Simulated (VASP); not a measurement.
# B2O: interstitial H from one void to a neighbouring one

How hard is this move in B2O: interstitial H from one void to a neighbouring one? Both ends are relaxed first, then a band of images between them. The start is a cell from a database of measured crystal structures.

Program: VASP 6.6.1. Level of theory: PBEsol; plane waves and PAW (O, B), in the first sound run; inputs show where later runs differ. Results are calculated unless marked as measured.

### Step 1. The host crystal

Symmetry: P-3m1, No. 164, trigonal system. Conventional cell: a = 2.879 Å, b = 2.879 Å, c = 7.052 Å, α = 90.00°, β = 90.00°, γ = 120.00°. Nearest to O lie 3 B at 1.74 Å. Nearest to B lie 3 B at 1.69 Å. B has 1 B at 1.69 Å and 3 O at 1.74 Å nearest. Farther neighbours and most contacts between anions are not listed.

### Step 2. Relax the host

First cell and atoms are relaxed at a raised cutoff, so that later runs start from this functional's own cell.

INCAR

```
SYSTEM = B2O
PREC = Accurate
ENCUT = 520
EDIFF = 1E-06
NELM = 120
ISMEAR = 0
SIGMA = 0.1
LREAL = .FALSE.
ALGO = Normal
GGA = PS
NBANDS = 18
LORBIT = 11
LWAVE = .FALSE.
LCHARG = .FALSE.
KPAR = 3
LASPH = .TRUE.
IBRION = 2
NSW = 40
ISIF = 3
EDIFFG = -0.02
POTIM = 0.4
```

POSCAR

```
B2O
1.0
    2.8790000000      0.0000000000      0.0000000000
   -1.4395000000      2.4932871375      0.0000000000
    0.0000000000      0.0000000000      7.0520000000
O B
2 4
Direct
    0.3333333333      0.6666666667      0.6940000000
    0.6666666667      0.3333333333      0.3060000000
    0.3333333333      0.6666666667      0.9770000000
    0.6666666667      0.3333333333      0.0230000000
    0.0000000000      0.0000000000      0.6200000000
    0.0000000000      0.0000000000      0.3800000000
```

KPOINTS

```
Automatic mesh
0
Gamma
8 8 3
0 0 0
```

PAW data sets: O and B (PBE family, release 64).

Run with:

```
> mpirun -np 3 vasp_std
```

What it wrote:

```text
[banner, memory and clock lines left out]
running    3 mpi-ranks, on    1 nodes
 distrk:  each k-point on    1 cores,    3 groups
 distr:  one band on    1 cores,    1 groups

 POSCAR found type information on POSCAR O B
 POSCAR found :  2 types and       6 ions
|                                                                             |
|               ----> ADVICE to this user running VASP <----                  |
|                                                                             |
|     You enforced a specific xc type in the INCAR file but a different       |
|     [... a line on the potential file left out ...]
|     I HOPE YOU KNOW WHAT YOU ARE DOING!                                     |
|                                                                             |

 LDA part: xc-table for (Slater+PW92), standard interpolation
 POSCAR, INCAR and KPOINTS ok, starting setup
 FFT: planning ... GRIDC
 FFT: planning ... GRID_SOFT
 FFT: planning ... GRID
 WAVECAR not read
 entering main loop
       N       E                     dE             d eps       ncg     rms          rms(c)
DAV:   1     0.755091240097E+02    0.75509E+02   -0.12470E+04   900   0.124E+03
DAV:   2    -0.390375418796E+02   -0.11455E+03   -0.11143E+03  1200   0.244E+02
DAV:   3    -0.436425432151E+02   -0.46050E+01   -0.45823E+01  1160   0.486E+01
DAV:   4    -0.436729552002E+02   -0.30412E-01   -0.30386E-01  1262   0.423E+00
DAV:   5    -0.436731571447E+02   -0.20194E-03   -0.20192E-03  1142   0.318E-01    0.907E+00
DAV:   6    -0.399864770097E+02    0.36867E+01   -0.72653E+00  1052   0.168E+01    0.446E+00
DAV:   7    -0.397423809869E+02    0.24410E+00   -0.29092E+00  1030   0.785E+00    0.207E+00
DAV:   8    -0.400130038764E+02   -0.27062E+00   -0.48356E+00  1028   0.882E+00    0.256E+00
DAV:   9    -0.396642568026E+02    0.34875E+00   -0.51804E-01  1024   0.418E+00    0.125E+00
DAV:  10    -0.395816402847E+02    0.82617E-01   -0.51411E-01  1064   0.324E+00    0.487E-01
DAV:  11    -0.395905768887E+02   -0.89366E-02   -0.17134E-01  1020   0.161E+00    0.612E-01
DAV:  12    -0.395756859048E+02    0.14891E-01   -0.44974E-02  1048   0.913E-01    0.528E-02
DAV:  13    -0.395757551523E+02   -0.69247E-04   -0.13360E-03  1056   0.246E-01    0.292E-02
DAV:  14    -0.395757564511E+02   -0.12988E-05   -0.21688E-05  1128   0.327E-02    0.279E-02
DAV:  15    -0.395757707167E+02   -0.14266E-04   -0.67388E-05  1026   0.571E-02    0.271E-02
DAV:  16    -0.395757504707E+02    0.20246E-04   -0.45967E-05  1058   0.381E-02    0.153E-02
DAV:  17    -0.395757495983E+02    0.87233E-06   -0.19784E-06   674   0.110E-02
   1 F= -.39575750E+02 E0= -.39568174E+02  d E =-.395757E+02
 curvature:   0.00 expect dE= 0.000E+00 dE for cont linesearch  0.000E+00
 trial: gam= 0.00000 g(F)=  0.393E-02 g(S)=  0.135E+01 ort = 0.000E+00 (trialstep = 0.100E+01)
 search vector abs. value=  0.136E+01
 bond charge predicted
       N       E                     dE             d eps       ncg     rms          rms(c)
DAV:   1    -0.426810320315E+02   -0.31053E+01   -0.58995E+01   984   0.697E+01    0.117E+01
DAV:   2    -0.406945994004E+02    0.19864E+01   -0.11861E+01   968   0.260E+01    0.273E+00
DAV:   3    -0.404473877431E+02    0.24721E+00   -0.14174E+00  1006   0.868E+00    0.150E+00
DAV:   4    -0.404129156880E+02    0.34472E-01   -0.12349E-01   986   0.253E+00    0.858E-01
DAV:   5    -0.404003155542E+02    0.12600E-01   -0.38955E-02  1036   0.130E+00    0.289E-01
DAV:   6    -0.403987258605E+02    0.15897E-02   -0.90252E-03   988   0.655E-01    0.109E-01
DAV:   7    -0.403984406957E+02    0.28516E-03   -0.10379E-03   996   0.226E-01    0.283E-02
DAV:   8    -0.403984502262E+02   -0.95305E-05   -0.77398E-05  1062   0.684E-02    0.112E-02
DAV:   9    -0.403984468443E+02    0.33819E-05   -0.80986E-06  1024   0.160E-02    0.271E-03
DAV:  10    -0.403984469259E+02   -0.81613E-07   -0.10109E-06   504   0.713E-03
   2 F= -.40398447E+02 E0= -.40392157E+02  d E =-.822697E+00
[... from here on, the cycles between the ionic steps are left out ...]
   3 F= -.40409584E+02 E0= -.40403462E+02  d E =-.833834E+00
   4 F= -.40611597E+02 E0= -.40607674E+02  d E =-.202013E+00
   5 F= -.40698192E+02 E0= -.40693703E+02  d E =-.288608E+00
   6 F= -.40733048E+02 E0= -.40726966E+02  d E =-.323464E+00
   7 F= -.40737027E+02 E0= -.40731856E+02  d E =-.327443E+00
   8 F= -.40790050E+02 E0= -.40784555E+02  d E =-.530231E-01
   9 F= -.40790182E+02 E0= -.40784782E+02  d E =-.531550E-01
  10 F= -.40835620E+02 E0= -.40829549E+02  d E =-.454375E-01
  11 F= -.40994547E+02 E0= -.40989306E+02  d E =-.204364E+00
  12 F= -.41034925E+02 E0= -.41026414E+02  d E =-.244743E+00
  13 F= -.41075636E+02 E0= -.41071121E+02  d E =-.285453E+00
  14 F= -.41111344E+02 E0= -.41105146E+02  d E =-.357087E-01
  15 F= -.41168802E+02 E0= -.41161651E+02  d E =-.931665E-01
  16 F= -.41170139E+02 E0= -.41163340E+02  d E =-.945039E-01
  17 F= -.41203850E+02 E0= -.41197175E+02  d E =-.337108E-01
  18 F= -.41255194E+02 E0= -.41248867E+02  d E =-.850550E-01
  19 F= -.41256870E+02 E0= -.41250633E+02  d E =-.867306E-01
  20 F= -.41276364E+02 E0= -.41271592E+02  d E =-.194940E-01
  21 F= -.41317167E+02 E0= -.41312868E+02  d E =-.602965E-01
  22 F= -.41331787E+02 E0= -.41330128E+02  d E =-.749167E-01
  23 F= -.41338729E+02 E0= -.41336816E+02  d E =-.818586E-01
  24 F= -.41359025E+02 E0= -.41357349E+02  d E =-.202961E-01
  25 F= -.41359950E+02 E0= -.41358292E+02  d E =-.212214E-01
  26 F= -.41363997E+02 E0= -.41362340E+02  d E =-.404701E-02
  27 F= -.41364451E+02 E0= -.41362794E+02  d E =-.450088E-02
  28 F= -.41364646E+02 E0= -.41362990E+02  d E =-.195514E-03
  29 F= -.41364796E+02 E0= -.41363139E+02  d E =-.344700E-03
  30 F= -.41364920E+02 E0= -.41363263E+02  d E =-.124093E-03
  31 F= -.41364983E+02 E0= -.41363326E+02  d E =-.187452E-03
 curvature:  -1.06 expect dE=-0.118E-03 dE for cont linesearch -0.763E-07
 trial: gam= 0.36460 g(F)=  0.105E-03 g(S)=  0.633E-05 ort =-0.761E-05 (trialstep = 0.527E+00)
 search vector abs. value=  0.213E-03
 bond charge predicted
       N       E                     dE             d eps       ncg     rms          rms(c)
DAV:   1    -0.413650522040E+02   -0.69141E-04   -0.10165E-02   900   0.774E-01    0.446E-02
DAV:   2    -0.413650328763E+02    0.19328E-04   -0.25552E-04   962   0.125E-01    0.124E-02
DAV:   3    -0.413650291506E+02    0.37257E-05   -0.89053E-06  1158   0.246E-02    0.595E-03
DAV:   4    -0.413650282490E+02    0.90159E-06   -0.42335E-06  1106   0.163E-02
  32 F= -.41365028E+02 E0= -.41363371E+02  d E =-.452168E-04
 trial-energy change:   -0.000045  1 .order   -0.000046   -0.000057   -0.000034
 step:   1.3129(harm=  1.3129)  dis= 0.00218  next Energy=   -41.365054 (dE=-0.710E-04)
 reached required accuracy - stopping structural energy minimisation
```

Elapsed: 7.2 min, on 3 MPI ranks of AMD EPYC 7R43, shared host; peak memory 0.46 GiB; 15 min of CPU time.

The logs omit lines about the potential files and the build; timing stands in the text.

Parts of OUTCAR (step 2):

```text
ion  position               nearest neighbor table
   1  0.333  0.667  0.694-   5 1.74   5 1.74   5 1.74   3 2.00
   2  0.667  0.333  0.306-   6 1.74   6 1.74   6 1.74   4 2.00
   3  0.333  0.667  0.977-   4 1.69   4 1.69   4 1.69   1 2.00
   4  0.667  0.333  0.023-   3 1.69   3 1.69   3 1.69   2 2.00
   5  0.000  0.000  0.620-   6 1.69   1 1.74   1 1.74   1 1.74
   6  0.000  0.000  0.380-   5 1.69   2 1.74   2 1.74   2 1.74

  LATTYP: Found a hexagonal cell.
 ALAT       =     2.8790000000
 C/A-ratio  =     2.4494616186

 Subroutine GETGRP returns: Found 12 space group operations
 (whereof 12 operations were pure point group operations)

The static configuration has the point symmetry D_3d.

 Found     25 irreducible k-points:

   k-points           NKPTS =     25   k-points in BZ     NKDIM =     25   number of bands    NBANDS=     18

   dimension x,y,z NGX =    24 NGY =   24 NGZ =   54
   dimension x,y,z NGXF=    48 NGYF=   48 NGZF=  108

   ENCUT  =  520.0 eV  38.22 Ry    6.18 a.u.   5.35  5.35 13.11*2*pi/ulx,y,z

   NELECT =      24.0000    total number of electrons

 k-points in reciprocal lattice and weights: Automatic mesh
   0.00000000  0.00000000  0.00000000       0.005
   0.12500000 -0.00000000  0.00000000       0.031
   0.25000000 -0.00000000  0.00000000       0.031
   0.37500000  0.00000000  0.00000000       0.031
   0.50000000 -0.00000000  0.00000000       0.016
   0.12500000  0.12500000  0.00000000       0.031
   0.25000000  0.12500000  0.00000000       0.062
   0.37500000  0.12500000  0.00000000       0.062
   0.25000000  0.25000000  0.00000000       0.031
[...]
0.25000000  0.25000000  0.33333333       0.062
   0.37500000  0.25000000  0.33333333       0.062

 average (electrostatic) potential at core
       1 -73.3401       2 -73.3401       3 -26.1140       4 -26.1140       5 -29.7516
       6 -29.7516

 E-fermi :   5.7440

 k-point     1 :       0.0000    0.0000    0.0000
  band No.  band energies     occupation
    ...
      7      -0.9152      2.00000
      8      -0.8135      2.00000
      9      -0.8135      2.00000
     10       1.6279      2.00000
     11       3.0237      2.00000
     12       9.1757      0.00000
     13       9.1757      0.00000
     14       9.2728      0.00000
     15       9.5323      0.00000
     16      10.9107      0.00000
    ...

 k-point     2 :       0.1250   -0.0000    0.0000
  band No.  band energies     occupation
    ...
      7      -1.6818      2.00000
      8      -1.3182      2.00000
      9      -1.0892      2.00000
     10       1.9323      2.00000
     11       3.2061      2.00000
     12       7.7330      0.00000
     13       8.3227      0.00000
     14       9.3266      0.00000
     15       9.9986      0.00000
     16      11.0720      0.00000
    ...

 k-point     3 :       0.2500   -0.0000    0.0000
  band No.  band energies     occupation
    ...
      8      -1.7411      2.00000
      9      -1.3695      2.00000
     10       2.6396      2.00000
     11       3.1543      2.00000
     12       4.9176      2.00000
     13       6.8702      0.00000
     14       8.4947      0.00000
     15      10.3038      0.00000
     16      11.3903      0.00000
     17      12.2744      0.00000
    ...

  Total        0.0299563      0.0299563     -0.0175487      0.0000000      0.0000000      0.0000000
  in kB        0.9733248      0.9733248     -0.5701829      0.0000000      0.0000000      0.0000000
  external PRESSURE =       0.4588222 kB  Pullay stress =       0.0000000 kB

  energy-cutoff  :      520.00
  volume of cell :       49.31
      direct lattice vectors                 reciprocal lattice vectors
     2.556598977  0.000000000 -0.000000000     0.391144645  0.225827466  0.000000000
    -1.278299488  2.214079661  0.000000000    -0.000000000  0.451654933  0.000000000
    -0.000000000 -0.000000000  8.711332031     0.000000000  0.000000000  0.114793007

 POSITION                                       TOTAL-FORCE (eV/Angst)
 -----------------------------------------------------------------------------------
     -0.00000      1.47605      5.76150        -0.000000     -0.000000      0.017826
      1.27830      0.73803      2.94983         0.000000      0.000000     -0.017826
     -0.00000      1.47605      8.45151        -0.000000     -0.000000      0.012166
      1.27830      0.73803      0.25983         0.000000      0.000000     -0.012166
     -0.00000     -0.00000      5.22186         0.000000      0.000000     -0.000937
     -0.00000     -0.00000      3.48948        -0.000000     -0.000000      0.000937
 -----------------------------------------------------------------------------------
    total drift:                               -0.000000      0.000000     -0.000000

  FREE ENERGIE OF THE ION-ELECTRON SYSTEM (eV)
  ---------------------------------------------------
  free  energy   TOTEN  =       -41.3650282490 eV

  energy  without entropy=      -41.3617142039  energy(sigma->0) =      -41.36337123

 reached required accuracy - stopping structural energy minimisation

 total charge
# of ion       s       p       d       tot
------------------------------------------
    1        1.553   3.571   0.000   5.124
    2        1.553   3.571   0.000   5.124
    3        0.809   1.278   0.000   2.086
    4        0.809   1.278   0.000   2.086
    5        0.656   1.194   0.000   1.851
    6        0.656   1.194   0.000   1.851
--------------------------------------------------
tot          6.036  12.086   0.000  18.122

[... 3 further parts left out ...]
```

CONTCAR:

```
B2O
   1.00000000000000
     2.5565989766549553    0.0000000000000000   -0.0000000000000000
    -1.2782994883274776    2.2140796610755005    0.0000000000000000
    -0.0000000000000000   -0.0000000000000000    8.7113320314920593
  O               B
     2     4
Direct
     0.3333333332999970    0.6666666667000030    0.6613801148422264
     0.6666666667000030    0.3333333332999970    0.3386198851577740
     0.3333333332999970    0.6666666667000030    0.9701737529604157
     0.6666666667000030    0.3333333332999970    0.0298262470395841
     0.0000000000000000    0.0000000000000000    0.5994326072212428
     0.0000000000000000    0.0000000000000000    0.4005673927787569
```

The k-mesh is coarse for a metal. The PAW data sets were made with PBE, which is usual practice but a small mismatch for other functionals. The run keeps the 12 symmetry operations of its start, so it cannot find a distortion of lower symmetry.

Relaxation path (22 of 32):

| step | energy less that of the first step (eV) | largest force (eV/Å) | pressure (GPa) | volume (Å³) |
| --- | --- | --- | --- | --- |
| 1 | 0.0000 | 0.1713 | -22.98 | 50.62 |
| 2 | -0.8227 | 0.8737 | 1.27 | 43.80 |
| 4 | -1.0358 | 0.6058 | 3.02 | 43.22 |
| 5 | -1.1224 | 1.0118 | -3.43 | 43.32 |
| 7 | -1.1613 | 0.8071 | -1.03 | 43.32 |
| 8 | -1.2143 | 0.8773 | 2.17 | 43.07 |
| 10 | -1.2599 | 0.9627 | 3.56 | 43.17 |
| 11 | -1.4188 | 1.1242 | 7.86 | 43.46 |
| 13 | -1.4999 | 1.3098 | 14.22 | 43.76 |
| 14 | -1.5356 | 1.0272 | 13.45 | 44.14 |
| 16 | -1.5944 | 0.6378 | 10.85 | 45.60 |
| 17 | -1.6281 | 0.4927 | 8.13 | 46.08 |
| 19 | -1.6811 | 0.8902 | -0.79 | 47.85 |
| 20 | -1.7006 | 0.8370 | -0.80 | 48.05 |
| 22 | -1.7560 | 0.8504 | -0.93 | 49.85 |
| 23 | -1.7630 | 0.5852 | -0.91 | 49.34 |
| 25 | -1.7842 | 0.1871 | 0.07 | 49.48 |
| 26 | -1.7882 | 0.0595 | -0.05 | 49.52 |
| 28 | -1.7889 | 0.0240 | -0.18 | 49.51 |
| 29 | -1.7890 | 0.0485 | -0.29 | 49.46 |
| 31 | -1.7892 | 0.0296 | 0.00 | 49.33 |
| 32 | -1.7893 | 0.0178 | 0.05 | 49.31 |

| cell as run | before | after | change |
| --- | --- | --- | --- |
| a (Å) | 2.879 | 2.557 | -11.2 % |
| b (Å) | 2.879 | 2.557 | -11.2 % |
| c (Å) | 7.052 | 8.711 | +23.5 % |
| volume (Å³/atom) | 8.44 | 8.22 | -2.6 % |

The atoms that moved most (Å, as changes of fractional coordinates times the final cell):

| atom | dx | dy | dz | length |
| --- | --- | --- | --- | --- |
| O1 | 0.000 | 0.000 | -0.284 | 0.284 |
| O2 | 0.000 | 0.000 | 0.284 | 0.284 |
| B6 | 0.000 | 0.000 | 0.179 | 0.179 |
| B5 | 0.000 | 0.000 | -0.179 | 0.179 |
| B3 | 0.000 | 0.000 | -0.059 | 0.059 |
| B4 | 0.000 | 0.000 | 0.059 | 0.059 |

Final coordinates:

```xyz
6
Lattice="2.5566 0.0000 0.0000 -1.2783 2.2141 0.0000 0.0000 0.0000 8.7113" Properties=species:S:1:pos:R:3 pbc="T T T"
O     0.0000    1.4761    5.7615
O     1.2783    0.7380    2.9498
B     0.0000    1.4761    8.4515
B     1.2783    0.7380    0.2598
B     0.0000    0.0000    5.2219
B     0.0000    0.0000    3.4895
```

This step gave:

```yaml
electronic_cycles: 228
electrons: 24
free_energy_toten: -41.37 eV
energy_at_zero_smearing: -41.36 eV
fermi_energy: 5.744 eV
labelled_metallic_from_the_levels_on_this_mesh: yes
```

The run ended after 32 ionic steps, 1.789 eV below its first step, once forces and stress met EDIFFG = -0.02.

An edge changed by 24 % against the database cell. In a metal the coarse mesh may share the blame.

[end of part 1 of 5]

[Lines on the potential files, build, host, timing and source positions are cut from VASP's logs without a mark.]

[Logs are printed without paths, hosts, clocks, repeated set-up lines and the standing remarks that a program may print on its own settings, such as how far it seeks lower states.]

[Hosts, paths, dates, database ids (printed as entryN), source tags and the programs' standing remarks are cut or masked in the printed files.]

[Runs that stopped without an error message from VASP are left out.]
